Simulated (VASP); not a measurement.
# Si10WN16 (a cell with a defect) in VASP: notebook

Aim: see how the results for Si10WN16 (a cell with a defect) move with the level of theory and the settings. Levels: LDA, PBE. Tasks: single point.

Everything below comes from runs of VASP 6.6.1. Logs are shortened: lines on timing, memory, paths and dates and some standing lists are left out, and cuts for length are marked.

**1. The cell of the first run**

The cell holds a defect, 27 atoms: a = 7.663 Å, b = 7.663 Å, c = 5.852 Å, α = 90.00°, β = 90.00°, γ = 120.00°.

**2. Single point, LDA**

INCAR reads:

```
SYSTEM = Si10WN16
PREC = Accurate
ENCUT = 520
EDIFF = 1E-6
ISMEAR = -1
SIGMA = 0.01
LREAL = .FALSE.
LASPH = .TRUE.
NELM = 120
ALGO = Normal
ISIF = 2
LWAVE = .FALSE.
LCHARG = .TRUE.
LELF = .TRUE.
LVHAR = .TRUE.
NBANDS = 86
GGA_COMPAT = .FALSE.
```

KPOINTS reads:

```
Automatic mesh
0
Gamma
  1 1 1
  0.25 0.25 0.25
```

POSCAR reads:

```
Si10WN16
1.0
    7.6633883346      0.0000000000      0.0000000000
   -3.8316941673      6.6366889768      0.0000000000
    0.0000000000      0.0000000000      5.8522779955
Si W N
10 1 16
Direct
    0.2568402794      0.8383584464      0.3795703513
    0.8502013702      0.6080666470      0.1268732054
    0.1493789716      0.4093605986      0.3754431302
    0.5884145741      0.7483458362      0.3736770728
    0.7574382114      0.1634867031      0.1262184616
    0.2561462028      0.8378179807      0.8699118411
    0.8518306803      0.6080831104      0.6258893124
    0.1493131385      0.4091286753      0.8738046481
    0.5883596457      0.7487998863      0.8756194235
    0.6365115348      0.1004566038      0.6252674421
    0.3944841397      0.2514303760      0.1267852928
    0.3326656538      0.6613905010      0.3687801995
    0.6851464784      0.3478396285      0.1318487965
    0.9934601870      0.7066262795      0.3769372110
    0.3182181990      0.9721686592      0.1246496709
    0.6622595916      0.6772033239      0.1247414414
    0.2921868568      0.2952545799      0.3805400629
    0.0112364506      0.3406506669      0.1246319056
    0.6882188135      0.0104766905      0.3715904500
    0.3324175710      0.6612359394      0.8776188860
    0.8029370162      0.3566708375      0.6260884142
    0.9924236387      0.7053633112      0.8759117084
    0.3676373685      0.9847012274      0.6249251377
    0.6652452868      0.6759844993      0.6251055728
    0.2911949539      0.2941589635      0.8733823823
    0.0002974597      0.3610723992      0.6248016667
    0.6873188367      0.0111892523      0.8795284225
```

Potentials or basis: VASP PAW LDA potentials, release 64 (Si, W_sv, N).

Command:

```sh
$ cat potpaw_LDA.64/Si/POTCAR potpaw_LDA.64/W_sv/POTCAR potpaw_LDA.64/N/POTCAR > POTCAR
$ mpirun -np 1 vasp_std > vasp.out
```

OUTCAR:

```text
SYSTEM = Si10WN16
   PREC = Accurate
   ENCUT = 520
   EDIFF = 1E-6
   ISMEAR = -1
   LREAL = .FALSE.
   LASPH = .TRUE.
   NELM = 120
   ISIF = 2

 ion  position               nearest neighbor table
   1  0.257  0.838  0.380-  12 1.72  15 1.74  14 1.75  23 1.76   6 2.87   4 2.95  10 2.95   3 2.96
                             6 2.98   7 3.06   2 3.08  11 3.16
   2  0.850  0.608  0.127-  13 1.75  14 1.76  22 1.76  16 1.77   7 2.92   7 2.93   4 3.07   1 3.08
                             9 3.08   6 3.09   5 3.11  11 3.18
   3  0.149  0.409  0.375-  17 1.71  12 1.73  18 1.73  26 1.77   8 2.92   8 2.94   1 2.96   5 3.01
                             4 3.05  11 3.06
   4  0.588  0.748  0.374-  12 1.73  16 1.75  19 1.76  24 1.77   9 2.91  10 2.93   9 2.94   1 2.95
                             3 3.05   2 3.07   7 3.09   5 3.13
   5  0.757  0.163  0.126-  18 1.73  13 1.76  19 1.76  27 1.76   3 3.01   8 3.02  10 3.03  10 3.04
                             2 3.11   4 3.13   9 3.13  11 3.17
   6  0.256  0.838  0.870-  20 1.72  15 1.74  22 1.75  23 1.76   1 2.87   9 2.95  10 2.95   8 2.96
                             1 2.98   7 3.05   2 3.09  11 3.17
   7  0.852  0.608  0.626-  14 1.75  22 1.75  24 1.75  21 1.77   2 2.92   2 2.93   6 3.05   1 3.06
                             9 3.09   4 3.09
   8  0.149  0.409  0.874-  25 1.71  20 1.73  18 1.73  26 1.77   3 2.92   3 2.94   6 2.96   5 3.02
                             9 3.06  11 3.07
   9  0.588  0.749  0.876-  20 1.73  16 1.75  27 1.76  24 1.77   4 2.91  10 2.92   4 2.94   6 2.95
                             8 3.06   2 3.08   7 3.09   5 3.13
  10  0.637  0.100  0.625-  21 1.73  27 1.76  19 1.76  23 1.79   9 2.92   4 2.93   1 2.95   6 2.95
                             5 3.03   5 3.04
  11  0.394  0.251  0.127-  25 1.79  17 1.79  15 1.92  13 1.97   3 3.06   8 3.07   1 3.16   5 3.17
                             6 3.17   2 3.18
  12  0.333  0.661  0.369-   1 1.72   4 1.73   3 1.73
  13  0.685  0.348  0.132-   2 1.75   5 1.76  11 1.97
  14  0.993  0.707  0.377-   7 1.75   1 1.75   2 1.76
  15  0.318  0.972  0.125-   1 1.74   6 1.74  11 1.92
  16  0.662  0.677  0.125-   4 1.75   9 1.75   2 1.77
  17  0.292  0.295  0.381-   3 1.71  11 1.79
  18  0.011  0.341  0.125-   5 1.73   8 1.73   3 1.73
  19  0.688  0.010  0.372-   4 1.76   5 1.76  10 1.76
  20  0.332  0.661  0.878-   6 1.72   9 1.73   8 1.73
  21  0.803  0.357  0.626-  26 1.50  10 1.73   7 1.77
  22  0.992  0.705  0.876-   7 1.75   6 1.75   2 1.76
  23  0.368  0.985  0.625-   1 1.76   6 1.76  10 1.79
  24  0.665  0.676  0.625-   7 1.75   9 1.77   4 1.77
  25  0.291  0.294  0.873-   8 1.71  11 1.79
  26  0.000  0.361  0.625-  21 1.50   8 1.77   3 1.77
  27  0.687  0.011  0.880-   9 1.76  10 1.76   5 1.76

  LATTYP: Found a hexagonal cell.
 ALAT       =     7.6633883346
 C/A-ratio  =     0.7636671587

  Lattice vectors:

 A1 = (   7.6633883346,   0.0000000000,   0.0000000000)
 A2 = (  -3.8316941673,   6.6366889768,   0.0000000000)
 A3 = (   0.0000000000,   0.0000000000,   5.8522779955)

Analysis of symmetry for initial positions (statically):
=====================================================================
 Subroutine PRICEL returns:
 Original cell was already a primitive cell.

 Routine SETGRP: Setting up the symmetry group for a
 hexagonal supercell.

 Subroutine GETGRP returns: Found  1 space group operations
 (whereof  1 operations were pure point group operations)
 out of a pool of 24 trial point group operations.

The static configuration has the point symmetry C_1 .

Analysis of symmetry for dynamics (positions and initial velocities):
=====================================================================
 Subroutine PRICEL returns:
 Original cell was already a primitive cell.

 Routine SETGRP: Setting up the symmetry group for a
 hexagonal supercell.

 Subroutine GETGRP returns: Found  1 space group operations
 (whereof  1 operations were pure point group operations)
 out of a pool of 24 trial point group operations.

The dynamic configuration has the point symmetry C_1 .

 Subroutine INISYM returns: Found  1 space group operations
 (whereof  1 operations are pure point group operations),
 and found     1 'primitive' translations

----------------------------------------------------------------------------------------

                                     Primitive cell

  volume of cell :     297.6441

[... 67 lines left out ...]
----------------------------------------------------------------------------------------

 KPOINTS: Automatic mesh

Automatic generation of k-mesh.
 Grid dimensions read from file:
 generate k-points for:    1    1    1

 Generating k-lattice:

  Cartesian coordinates                     Fractional coordinates (reciprocal lattice)
     0.130490581  0.075338772  0.000000000     1.000000000 -0.000000000  0.000000000
     0.000000000  0.150677545  0.000000000     0.000000000  1.000000000  0.000000000
     0.000000000  0.000000000  0.170873633     0.000000000  0.000000000  1.000000000

  Length of vectors
     0.150677545  0.150677545  0.170873633

  Shift w.r.t. Gamma in fractional coordinates (k-lattice)
     0.250000000  0.250000000  0.250000000

 Subroutine IBZKPT returns following result:
 ===========================================

 Found      6 irreducible k-points:

 Following reciprocal coordinates:
            Coordinates               Weight
  0.250000  0.250000  0.250000      2.000000
 -0.250000  0.500000  0.250000      2.000000
  0.500000  0.250000  0.250000      2.000000
 -0.250000 -0.250000  0.250000      2.000000
  0.250000  0.500000  0.250000      2.000000
  0.500000 -0.250000  0.250000      2.000000
   k-points           NKPTS =      6   k-points in BZ     NKDIM =      6   number of bands    NBANDS=     86
   number of dos      NEDOS =    301   number of ions     NIONS =     27
   total plane-waves  NPLWV = 172800
   dimension x,y,z NGX =    60 NGY =   60 NGZ =   48
   dimension x,y,z NGXF=   120 NGYF=  120 NGZF=   96
   ions per type =              10   1  16
   NGX,Y,Z   is equivalent  to a cutoff of  13.02, 13.02, 13.64 a.u.
   NGXF,Y,Z  is equivalent  to a cutoff of  26.03, 26.03, 27.27 a.u.
 SYSTEM =  Si10WN16
   PREC   = accura    normal or accurate (medium, high low for compatibility)
   ISTART =      0    job   : 0-new  1-cont  2-samecut
   ICHARG =      2    charge: 1-file 2-atom 10-const
   ISPIN  =      1    spin polarized calculation?
   LNONCOLLINEAR =      F non collinear calculations
   LSORBIT =      F    spin-orbit coupling
   LASPH  =      T    aspherical Exc in radial PAW
   ENCUT  =  520.0 eV  38.22 Ry    6.18 a.u.  14.25 14.25 10.88*2*pi/ulx,y,z
   NELM   =    120;   NELMIN=  2; NELMDL= -5     # of ELM steps
   EDIFF  = 0.1E-05   stopping-criterion for ELM
   LREAL  =      F    real-space projection
   EDIFFG = 0.1E-04   stopping-criterion for IOM
   NSW    =      0    number of steps for IOM
   IBRION =     -1    ionic relax: 0-MD 1-quasi-New 2-CG
   NFREE  =      0    steps in history (QN), initial steepest desc. (CG)
   ISIF   =      2    stress and relaxation
   ISYM   =      2    0-nonsym 1-usesym 2-fastsym
   POTIM  = 0.5000    time-step for ionic-motion
   TEBEG  =    0.0;   TEEND  =   0.0 temperature during run
   PSTRESS=    0.0 pullay stress
   NELECT =     134.0000    total number of electrons
   NUPDOWN=      -1.0000    fix difference up-down
   EMIN   =  10.00;   EMAX   =-10.00  energy-range for DOS
   EFERMI =   0.00;   METHOD = LEGACY
   ISMEAR =    -1;   SIGMA  =   0.01  broadening in eV -4-tet -1-fermi 0-gaus
   EFERMI_NEDOS =   21; number of points for ismear=-14 and -15
   IALGO  =     38    algorithm
   IMIX   =      4    mixing-type and parameters
     AMIX     =   0.40;   BMIX     =  1.00
     AMIX_MAG =   1.60;   BMIX_MAG =  1.00
  volume/ion in A,a.u.               =      11.02        74.39
  Fermi-wavevector in a.u.,A,eV,Ry     =   1.254712  2.371062 21.419678  1.574302
  Thomas-Fermi vector in A             =   2.388504
   LORBIT       =      0    0 simple, 1 ext, 2 COOP (PROOUT), +10 PAW based schemes
   GGA     = CA    functional components
   LHFCALC =     F    Hartree Fock is set to
   AEXX    =    0.0000 exact exchange contribution
   IVDW    =     0    specifies the selected vdW correction
   LEPSILON=     F    determine dielectric tensor
   LRPA    =     F    only Hartree local field effects (RPA)
 non-spin polarized calculation
  energy-cutoff  :      520.00
  volume of cell :      297.64
 maximum number of plane-waves:      8005
 NGX is ok and might be reduce to    60
   NGX = 29   NGY = 29   NGZ = 21

 number of electron     134.0000005 magnetization

 Free energy of the ion-electron system (eV)
  ---------------------------------------------------
  ext. energy  EPLUGINS =         0.00000000
  ---------------------------------------------------
  free energy    TOTEN  =      -245.25694406 eV

  energy without entropy =     -245.25694406  energy(sigma->0) =     -245.25694406

 E-fermi :   6.0608     XC(G=0): -11.0095

 val. band max:        5.6275702535   @ k =   0.5000   0.2500   0.2500
 cond. band min:       8.6939068428   @ k =  -0.2500   0.5000   0.2500
 fundamental gap:      3.0663365893
 Fermi energy:         6.0608422330

 k-point     1 :       0.2500    0.2500    0.2500
  band No.  band energies     occupation
      1     -67.6236      2.00000
      2     -32.3447      2.00000
      3     -32.3324      2.00000
      4     -32.1967      2.00000
      5     -12.3585      2.00000
      6     -11.5059      2.00000
[... 481 lines left out ...]
     78      11.5743      0.00000
     79      11.6678      0.00000
 [bands above 79 left out]

------------------------ aborting loop because EDIFF is reached ----------------------------------------

  FORCE on cell =-STRESS in cart. coord.  units (eV):
  Direction    XX          YY          ZZ          XY          YZ          ZX
  --------------------------------------------------------------------------------------
  -------------------------------------------------------------------------------------
  Total       -7.3498790     -6.4624377    -13.0558592     -1.9521657     -0.1237300      0.0886888
  in kB      -39.5633927    -34.7864174    -70.2779030    -10.5082405     -0.6660217      0.4773996
  external PRESSURE =     -48.2092377 kB  Pullay stress =       0.0000000 kB

 VOLUME and BASIS-vectors are now :
 -----------------------------------------------------------------------------
  energy-cutoff  :      520.00
  volume of cell :      297.64
      direct lattice vectors                 reciprocal lattice vectors
     7.663388335  0.000000000  0.000000000     0.130490581  0.075338772  0.000000000
    -3.831694167  6.636688977  0.000000000     0.000000000  0.150677545  0.000000000
     0.000000000  0.000000000  5.852277995     0.000000000  0.000000000  0.170873633

 POSITION                                       TOTAL-FORCE (eV/Angst)
 -----------------------------------------------------------------------------------
     -1.24407      5.56392      2.22135        -0.017135     -0.063947     -0.033697
      4.18550      4.03555      0.74250        -0.016848     -0.071825     -0.028318
     -0.42380      2.71680      2.19720         0.038775      0.045891      0.029655
      1.64182      4.96654      2.18686        -0.058176     -0.101195      0.022327
      5.17811      1.08501      0.73867         0.101790      0.091788     -0.025510
     -1.24731      5.56034      5.09097        -0.037293     -0.027684      0.074636
[... 19 lines left out ...]
     -1.38124      2.39633      3.65651        -0.363133      0.173090      0.004906
      5.22432      0.07426      5.14724        -0.152886     -0.014930      0.066753
 -----------------------------------------------------------------------------------
    total drift:                                0.000209     -0.000816     -0.000140

  FREE ENERGIE OF THE ION-ELECTRON SYSTEM (eV)
  ---------------------------------------------------
  free  energy   TOTEN  =      -245.2569440565 eV

  energy  without entropy=     -245.2569440565  energy(sigma->0) =     -245.25694406
```

Run time: 4.2 min. Hardware: 1 thread of Intel Xeon 8481C, shared host; peak memory 0.39 GiB.

What came out:

```yaml
Free_energy: -245.2569 eV
Pressure: -4.8 GPa
Largest_force: 0.452 eV/Å
Band_gap_on_the_k_mesh: 3.07 eV
```

Forces in eV/Å, atoms in the order of the input:
```
Si  -0.017 -0.064 -0.034
Si  -0.017 -0.072 -0.028
Si   0.039  0.046  0.030
Si  -0.058 -0.101  0.022
Si   0.102  0.092 -0.026
Si  -0.037 -0.028  0.075
Si   0.093 -0.054  0.024
Si   0.056  0.028 -0.005
Si  -0.037 -0.095  0.051
Si  -0.019  0.026 -0.002
W    0.076 -0.100  0.025
N   -0.023  0.071  0.080
N    0.002  0.150 -0.165
N    0.096 -0.123  0.016
N   -0.035 -0.086  0.045
N   -0.060  0.004  0.007
N   -0.118  0.136 -0.225
N   -0.021 -0.086  0.027
N   -0.210  0.048 -0.021
N    0.009  0.051  0.010
N    0.451  0.033  0.011
N    0.147 -0.080 -0.098
N    0.207 -0.262 -0.020
N   -0.063  0.106 -0.014
N   -0.046  0.201  0.143
N   -0.363  0.173  0.005
N   -0.153 -0.015  0.067
```

Caveat: spin-orbit coupling is left out, which moves the levels of the heavy elements.

**3. Single point, PBE**

INCAR reads:

```
SYSTEM = Si10WN16
PREC = Accurate
ENCUT = 520
EDIFF = 1E-6
ISMEAR = 0
SIGMA = 0.01
LREAL = .FALSE.
LASPH = .TRUE.
NELM = 120
ALGO = Normal
ISIF = 2
LWAVE = .FALSE.
LCHARG = .FALSE.
GGA = PE
NELECT = 136.0
NBANDS = 86
GGA_COMPAT = .FALSE.
```

KPOINTS is that of step 2.

POSCAR reads:

```
Si10WN16
1.0
    7.6633883346      0.0000000000      0.0000000000
   -3.8316941673      6.6366889768      0.0000000000
    0.0000000000      0.0000000000      5.8522779955
Si W N
10 1 16
Direct
    0.2299094914      0.8219446704      0.3903131326
    0.8344144674      0.6030707209      0.1254133816
    0.1695676670      0.4062364294      0.3761453689
    0.5911933748      0.7667935525      0.3753076467
    0.7714601271      0.1725578223      0.1246123579
    0.2302054864      0.8220917824      0.8583549965
    0.8178754561      0.5848983869      0.6259860787
    0.1692403058      0.4065320970      0.8707365571
    0.5908415486      0.7663822162      0.8719665540
    0.7574977097      0.1798449461      0.6255287289
    0.4010259745      0.2308597207      0.1251689168
    0.3327920733      0.6629263204      0.3700350775
    0.6881487959      0.3438295428      0.1290515373
    0.9680153002      0.6769484674      0.3761229405
    0.2922484237      0.9464636468      0.1245186146
    0.6675680614      0.6970423342      0.1236810302
    0.3178994178      0.3019010793      0.3718010984
    0.0274030578      0.3355305727      0.1234732499
    0.7018206307      0.0284331275      0.3727800463
    0.3326060048      0.6630283357      0.8759994651
    0.6766570065      0.3401086224      0.6307240073
    0.9684748635      0.6784941458      0.8751505782
    0.3023841332      0.9575209152      0.6243367405
    0.6715745340      0.7047777979      0.6236325074
    0.3174468595      0.3024736053      0.8787399494
    0.0264767165      0.3255112596      0.6233196256
    0.7012852884      0.0278344014      0.8763825578
```

Potentials or basis: VASP PAW PBE potentials, release 64 (Si, W_sv, N).

Command:

```sh
$ cat potpaw_PBE.64/Si/POTCAR potpaw_PBE.64/W_sv/POTCAR potpaw_PBE.64/N/POTCAR > POTCAR
$ mpirun -np 1 vasp_std > vasp.out
```

Run time: 4.4 min. Hardware: 1 thread of Intel Xeon (Emerald Rapids), shared host; peak memory 0.49 GiB.

Results (log left out):

```
Free energy   : -208.3041 eV
Largest force : 0.327 eV/Å
```

Forces in eV/Å, atoms in the order of the input:
```
Si  -0.007 -0.089 -0.040
Si   0.018 -0.051  0.004
Si   0.000  0.032  0.027
Si   0.010 -0.085  0.007
Si   0.104  0.030  0.009
Si  -0.059 -0.030  0.087
Si  -0.004 -0.021 -0.031
Si   0.023  0.007 -0.011
Si   0.036 -0.097  0.022
Si   0.063  0.072 -0.075
W    0.099 -0.038 -0.134
N   -0.057  0.026  0.065
N    0.062  0.230 -0.069
N    0.073  0.069 -0.017
N   -0.051 -0.260  0.003
N   -0.028  0.030  0.047
N   -0.156  0.092  0.273
N   -0.070 -0.115  0.023
N   -0.025  0.068  0.025
N   -0.035  0.010 -0.003
N    0.017 -0.020 -0.057
N    0.076  0.012 -0.033
N    0.044  0.037 -0.023
N   -0.033 -0.003  0.041
N   -0.029  0.052 -0.206
N   -0.071 -0.062  0.029
N   -0.001  0.104  0.037
```

Levels at points of the mesh, in eV from the Fermi level:
```
           k point  band 65  band 66  band 67  band 68  band 69  band 70  band 71  band 72
(0.25, 0.25, 0.25)    -1.15    -0.45    -0.36    -0.17     2.58     2.82     3.90     4.07
```

Caveat: the cell carries a net charge on a neutralising background, which shifts energy and pressure; the cell is charged against a uniform background, so pressure and absolute levels hang on convention; spin-orbit coupling is left out, which moves the levels of the heavy elements.

[end of part 1 of 3]
